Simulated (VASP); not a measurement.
# BAsO4 (I-4) in VASP: further runs

One crystal, BAsO4, is run at these levels: PBE, LDA; tasks: single point.

Everything below comes from runs of VASP 6.6.1. Logs are shortened: lines on timing, memory, paths and dates and some standing lists are left out, and cuts for length are marked.

### Step 1. Starting point

It takes space group I-4 (No. 82, tetragonal). The conventional cell has a = 4.458 Å, b = 4.458 Å, c = 6.796 Å, α = 90.00°, β = 90.00°, γ = 90.00°. Around As (site symmetry -4) lie 4 O at 1.66 Å. Around O (site symmetry 1) lie 1 B at 1.49 Å and 1 As at 1.66 Å. B (site symmetry -4) has 4 O at 1.49 Å as nearest neighbours.

### Step 2. Single point, PBE

Contents of INCAR:

```
SYSTEM = BAsO4
ADDGRID = .False. ; ALGO = Normal
EDIFF = 1E-6 ; ENCUT = 900
GGA = PE ; ISIF = 2
ISMEAR = 0 ; LASPH = .True.
LCHARG = .False. ; LREAL = .False.
LWAVE = .False. ; NBANDS = 25
NELM = 100 ; PREC = Accurate
SIGMA = 0.05
```

Contents of KPOINTS:

```
k-points
0
Gamma
  9 9 9
  0 0 0
```

Contents of POSCAR:

```
BAsO4
1.0
   -2.2290000000      2.2290000000      3.3980000000
    2.2290000000     -2.2290000000      3.3980000000
    2.2290000000      2.2290000000     -3.3980000000
As O B
1 4 1
Direct
    0.0000000000      0.0000000000      0.0000000000
    0.0200000000      0.6000000000      0.9000000000
    0.8800000000      0.9800000000      0.5800000000
    0.7000000000      0.1200000000      0.1000000000
    0.4000000000      0.3000000000      0.4200000000
    0.7500000000      0.2500000000      0.5000000000
```

Potentials or basis: VASP PAW PBE potentials, release 64 (As, O_h, B_h).

Command:

```bash
cat potpaw_PBE.64/As/POTCAR potpaw_PBE.64/O_h/POTCAR potpaw_PBE.64/B_h/POTCAR > POTCAR
mpirun -np 1 vasp_std > vasp.out
```

OUTCAR:

```text
SYSTEM = BAsO4
   EDIFF = 1E-6
   ENCUT = 900
   GGA = PE
   ISIF = 2
   ISMEAR = 0
   LASPH = .True.
   LREAL = .False.
   NELM = 100
   PREC = Accurate

 Found    105 irreducible k-points:

 Following reciprocal coordinates:
            Coordinates               Weight
  0.000000  0.000000  0.000000      1.000000
  0.111111  0.000000 -0.000000      8.000000
  0.222222 -0.000000  0.000000      8.000000
  0.333333 -0.000000  0.000000      8.000000
  0.444444 -0.000000  0.000000      8.000000
  0.111111  0.111111 -0.000000      8.000000
   k-points           NKPTS =    105   k-points in BZ     NKDIM =    105   number of bands    NBANDS=     25
   number of dos      NEDOS =    301   number of ions     NIONS =      6
   total plane-waves  NPLWV = 110592
   dimension x,y,z NGX =    48 NGY =   48 NGZ =   48
   dimension x,y,z NGXF=    96 NGYF=   96 NGZF=   96
   ions per type =               1   4   1
   NGX,Y,Z   is equivalent  to a cutoff of  17.22, 17.22, 17.22 a.u.
   NGXF,Y,Z  is equivalent  to a cutoff of  34.43, 34.43, 34.43 a.u.
 SYSTEM =  BAsO4
   PREC   = accura    normal or accurate (medium, high low for compatibility)
   ISTART =      0    job   : 0-new  1-cont  2-samecut
   ICHARG =      2    charge: 1-file 2-atom 10-const
   ISPIN  =      1    spin polarized calculation?
   LNONCOLLINEAR =      F non collinear calculations
   LSORBIT =      F    spin-orbit coupling
   LASPH  =      T    aspherical Exc in radial PAW
   ENCUT  =  900.0 eV  66.15 Ry    8.13 a.u.  11.34 11.34 11.34*2*pi/ulx,y,z
   NELM   =    100;   NELMIN=  2; NELMDL= -5     # of ELM steps
   EDIFF  = 0.1E-05   stopping-criterion for ELM
   LREAL  =      F    real-space projection
   EDIFFG = 0.1E-04   stopping-criterion for IOM
   NSW    =      0    number of steps for IOM
   IBRION =     -1    ionic relax: 0-MD 1-quasi-New 2-CG
   NFREE  =      0    steps in history (QN), initial steepest desc. (CG)
   ISIF   =      2    stress and relaxation
   ISYM   =      2    0-nonsym 1-usesym 2-fastsym
   POTIM  = 0.5000    time-step for ionic-motion
   TEBEG  =    0.0;   TEEND  =   0.0 temperature during run
   PSTRESS=    0.0 pullay stress
   NELECT =      32.0000    total number of electrons
   NUPDOWN=      -1.0000    fix difference up-down
   EMIN   =  10.00;   EMAX   =-10.00  energy-range for DOS
   EFERMI =   0.00;   METHOD = LEGACY
   ISMEAR =     0;   SIGMA  =   0.05  broadening in eV -4-tet -1-fermi 0-gaus
   EFERMI_NEDOS =   21; number of points for ismear=-14 and -15
   IALGO  =     38    algorithm
   IMIX   =      4    mixing-type and parameters
     AMIX     =   0.40;   BMIX     =  1.00
     AMIX_MAG =   1.60;   BMIX_MAG =  1.00
  volume/ion in A,a.u.               =      11.26        75.95
  Fermi-wavevector in a.u.,A,eV,Ry     =   1.276312  2.411881 22.163528  1.628973
  Thomas-Fermi vector in A             =   2.408976
   LORBIT       =      0    0 simple, 1 ext, 2 COOP (PROOUT), +10 PAW based schemes
   GGA     = PE    functional components
   LHFCALC =     F    Hartree Fock is set to
   AEXX    =    0.0000 exact exchange contribution
   IVDW    =     0    specifies the selected vdW correction
   LEPSILON=     F    determine dielectric tensor
   LRPA    =     F    only Hartree local field effects (RPA)
 non-spin polarized calculation
 Gauss-broadening in eV      SIGMA  =   0.05
  energy-cutoff  :      900.00
  volume of cell :       67.53
 maximum number of plane-waves:      4164
 NGX is ok and might be reduce to    48
   NGX = 23   NGY = 23   NGZ = 23

 number of electron      32.0000000 magnetization

 Free energy of the ion-electron system (eV)
  ---------------------------------------------------
  ext. energy  EPLUGINS =         0.00000000
  ---------------------------------------------------
  free energy    TOTEN  =       -40.96822045 eV

  energy without entropy =      -40.96822045  energy(sigma->0) =      -40.96822045

 E-fermi :   1.3004     XC(G=0):  -9.6767

 val. band max:        1.0766098347   @ k =   0.4444  -0.0000   0.0000
 cond. band min:       6.3053565693   @ k =   0.0000   0.0000   0.0000
 fundamental gap:      5.2287467346
 Fermi energy:         1.3003771798

 k-point     1 :       0.0000    0.0000    0.0000
  band No.  band energies     occupation
      1     -19.5466      2.00000
      2     -16.3419      2.00000
      3     -16.3419      2.00000
      4     -15.9695      2.00000
      5      -9.4495      2.00000
      6      -5.4492      2.00000
[... 17 lines left out ...]
     24      15.1828      0.00000
     25      15.2341      0.00000

 k-point     2 :       0.1111    0.0000   -0.0000
  band No.  band energies     occupation
      1     -19.4917      2.00000
      2     -16.4187      2.00000
      3     -16.3509      2.00000
      4     -16.0144      2.00000
      5      -9.3345      2.00000
      6      -5.4573      2.00000
[... 17 lines left out ...]
     24      15.1921      0.00000
     25      15.4499      0.00000

 k-point     3 :       0.2222   -0.0000    0.0000
  band No.  band energies     occupation
      1     -19.3364      2.00000
      2     -16.6664      2.00000
      3     -16.3712      2.00000
      4     -16.0857      2.00000
      5      -9.0419      2.00000
      6      -5.5029      2.00000
[... 17 lines left out ...]
     24      15.1958      0.00000
     25      15.7920      0.00000

 k-point     4 :       0.3333   -0.0000    0.0000
  band No.  band energies     occupation
      1     -19.1176      2.00000
      2     -17.0137      2.00000
      3     -16.3902      2.00000
      4     -16.1362      2.00000
      5      -8.7014      2.00000
      6      -5.5696      2.00000
[... 17 lines left out ...]
     24      15.0809      0.00000
     25      15.9763      0.00000

 k-point     5 :       0.4444   -0.0000    0.0000
  band No.  band energies     occupation
      1     -18.9301      2.00000
      2     -17.2867      2.00000
      3     -16.4002      2.00000
      4     -16.1642      2.00000
      5      -8.4717      2.00000
      6      -5.6124      2.00000
[... 17 lines left out ...]
     24      14.8486      0.00000
     25      15.9493      0.00000

 k-point     6 :       0.1111    0.1111   -0.0000
  band No.  band energies     occupation
      1     -19.4022      2.00000
      2     -16.5288      2.00000
      3     -16.3714      2.00000
      4     -16.0924      2.00000
      5      -9.1416      2.00000
      6      -5.5137      2.00000
[... 17 lines left out ...]
     24      15.2344      0.00000
     25      15.5176      0.00000

 [... further k-points ...]
[... 5 lines left out ...]
  --------------------------------------------------------------------------------------
  -------------------------------------------------------------------------------------
  Total        4.6879876      4.6879876      5.1824529     -0.0000009      0.0000000      0.0000000
  in kB      111.2227258    111.2227258    122.9539380     -0.0000203      0.0000000      0.0000000
  external PRESSURE =     115.1331299 kB  Pullay stress =       0.0000000 kB

 VOLUME and BASIS-vectors are now :
 -----------------------------------------------------------------------------
  energy-cutoff  :      900.00
  volume of cell :       67.53
      direct lattice vectors                 reciprocal lattice vectors
    -2.229000000  2.229000000  3.398000000     0.000000000  0.224315837  0.147145380
     2.229000000 -2.229000000  3.398000000     0.224315837  0.000000000  0.147145380
     2.229000000  2.229000000 -3.398000000     0.224315837  0.224315837  0.000000000

 POSITION                                       TOTAL-FORCE (eV/Angst)
 -----------------------------------------------------------------------------------
      0.00000      0.00000      0.00000         0.000000     -0.000000      0.000000
      3.29892      0.71328     -0.95144        -2.043840      0.653654     -0.788317
      1.51572      1.06992      4.34944        -0.653654     -2.043840      0.788317
     -1.06992      1.51572      2.44656         2.043840     -0.653654     -0.788317
      0.71328      1.15908      0.95144         0.653654      2.043840      0.788317
      0.00000      2.22900      1.69900         0.000000      0.000000      0.000000
 -----------------------------------------------------------------------------------
    total drift:                                0.000001     -0.000000     -0.000000

  FREE ENERGIE OF THE ION-ELECTRON SYSTEM (eV)
  ---------------------------------------------------
  free  energy   TOTEN  =       -40.9682204542 eV

  energy  without entropy=      -40.9682204542  energy(sigma->0) =      -40.96822045
```

stdout:

```text
POSCAR found type information on POSCAR AsO B
 POSCAR found :  3 types and       6 ions
 scaLAPACK will be used
 LDA part: xc-table for (Slater+PW92), standard interpolation
 POSCAR, INCAR and KPOINTS ok, starting setup
 FFT: planning ... GRIDC
 FFT: planning ... GRID_SOFT
 FFT: planning ... GRID
 WAVECAR not read
 entering main loop
```

Run time: 3.9 min. Hardware: 1 thread of Intel Xeon 6975P-C (Granite Rapids), shared host; peak memory 0.57 GiB.

The run converged, but some of its settings lie outside the range that counts as converged, so its numbers aren't taken as properties of the crystal.

What came out:

| Property | Result |
| --- | --- |
| Free energy | -40.9682 eV |
| Pressure | 11.5 GPa |
| Largest force | 2.286 eV/Å |
| Band gap on the k mesh | 5.23 eV, indirect (least direct gap 5.64 eV) |

Caveat: the cutoff is under 1.25 times the usual one of these potentials, so pressure, stress and relaxed cells hold a basis-set (Pulay) error; an odd mesh through Γ misses points on the zone boundary, where band edges often lie; forces of over 1 eV/Å show positions far from the minimum, so gaps and moduli don't describe the material at rest.

### Step 3. Single point, LDA

Contents of INCAR:

```
PREC = Accurate
ENCUT = 550
EDIFF = 1E-6
ISMEAR = 0
SIGMA = 0.05
LREAL = False
LASPH = True
NELM = 100
ALGO = Fast
ISIF = 2
LWAVE = False
LCHARG = False
GGA = CA
NBANDS = 25
```

Contents of KPOINTS:

```
regular mesh
0
Gamma
  8 8 8
```

Contents of POSCAR:

```
BAsO4
1.0
   -2.2290000000      2.2290000000      3.3980000000
    2.2290000000     -2.2290000000      3.3980000000
    2.2290000000      2.2290000000     -3.3980000000
As O B
1 4 1
Cartesian
    0.0000000000      0.0000000000      0.0000000000
    3.2989200000      0.7132800000     -0.9514400000
    1.5157200000      1.0699200000      4.3494400000
   -1.0699200000      1.5157200000      2.4465600000
    0.7132800000      1.1590800000      0.9514400000
    0.0000000000      2.2290000000      1.6990000000
```

Potentials or basis: VASP PAW LDA potentials, release 64 (As_GW, O_GW, B_GW).

Command:

```bash
cat potpaw_LDA.64/As_GW/POTCAR potpaw_LDA.64/O_GW/POTCAR potpaw_LDA.64/B_GW/POTCAR > POTCAR
mpirun -np 1 vasp_std > vasp.out
```

Wall time 1.9 min (1 thread of AMD EPYC 9R45 (Zen 5), shared host); peak memory 0.23 GiB.

Results (log left out):

- Free energy: -45.8623 eV
- Pressure: 2.8 GPa
- Largest force: 1.983 eV/Å
- Band gap on the k mesh: 5.01 eV, indirect (least direct gap 5.46 eV)

Forces on the atoms (eV/Å):
```
As   0.000  0.000  0.000
O   -1.868  0.127 -0.653
O   -0.127 -1.868  0.653
O    1.868 -0.127 -0.653
O    0.127  1.868  0.653
B    0.000  0.000  0.000
```

Stress tensor (GPa, compression positive):
```
2.27 0.00 0.00
0.00 2.27 0.00
0.00 0.00 3.76
```

Levels at points of the mesh, in eV from the valence-band top:
```csv
k point,band 12,band 13,band 14,band 15,band 16,band 17,band 18,band 19,band 20,band 21
"(0.00, 0.00, 0.00)",-0.95,-0.95,-0.55,-0.45,-0.45,5.01,7.92,9.80,9.80,10.38
"(0.50, 0.00, 0.00)",-1.49,-1.14,-0.89,-0.41,0.00,6.27,8.52,9.27,9.47,11.30
"(0.50, 0.50, 0.00)",-1.93,-0.61,-0.56,-0.37,-0.12,6.41,8.62,9.16,9.85,11.41
"(0.50, 0.50, 0.50)",-2.05,-2.05,-1.78,-0.08,-0.08,7.11,8.15,8.15,9.06,10.82
```

Caveat: forces of over 1 eV/Å show positions far from the minimum, so gaps and moduli don't describe the material at rest. A hybrid or GW would open this gap; LDA tends to underestimate it.

[end of part 1 of 2]
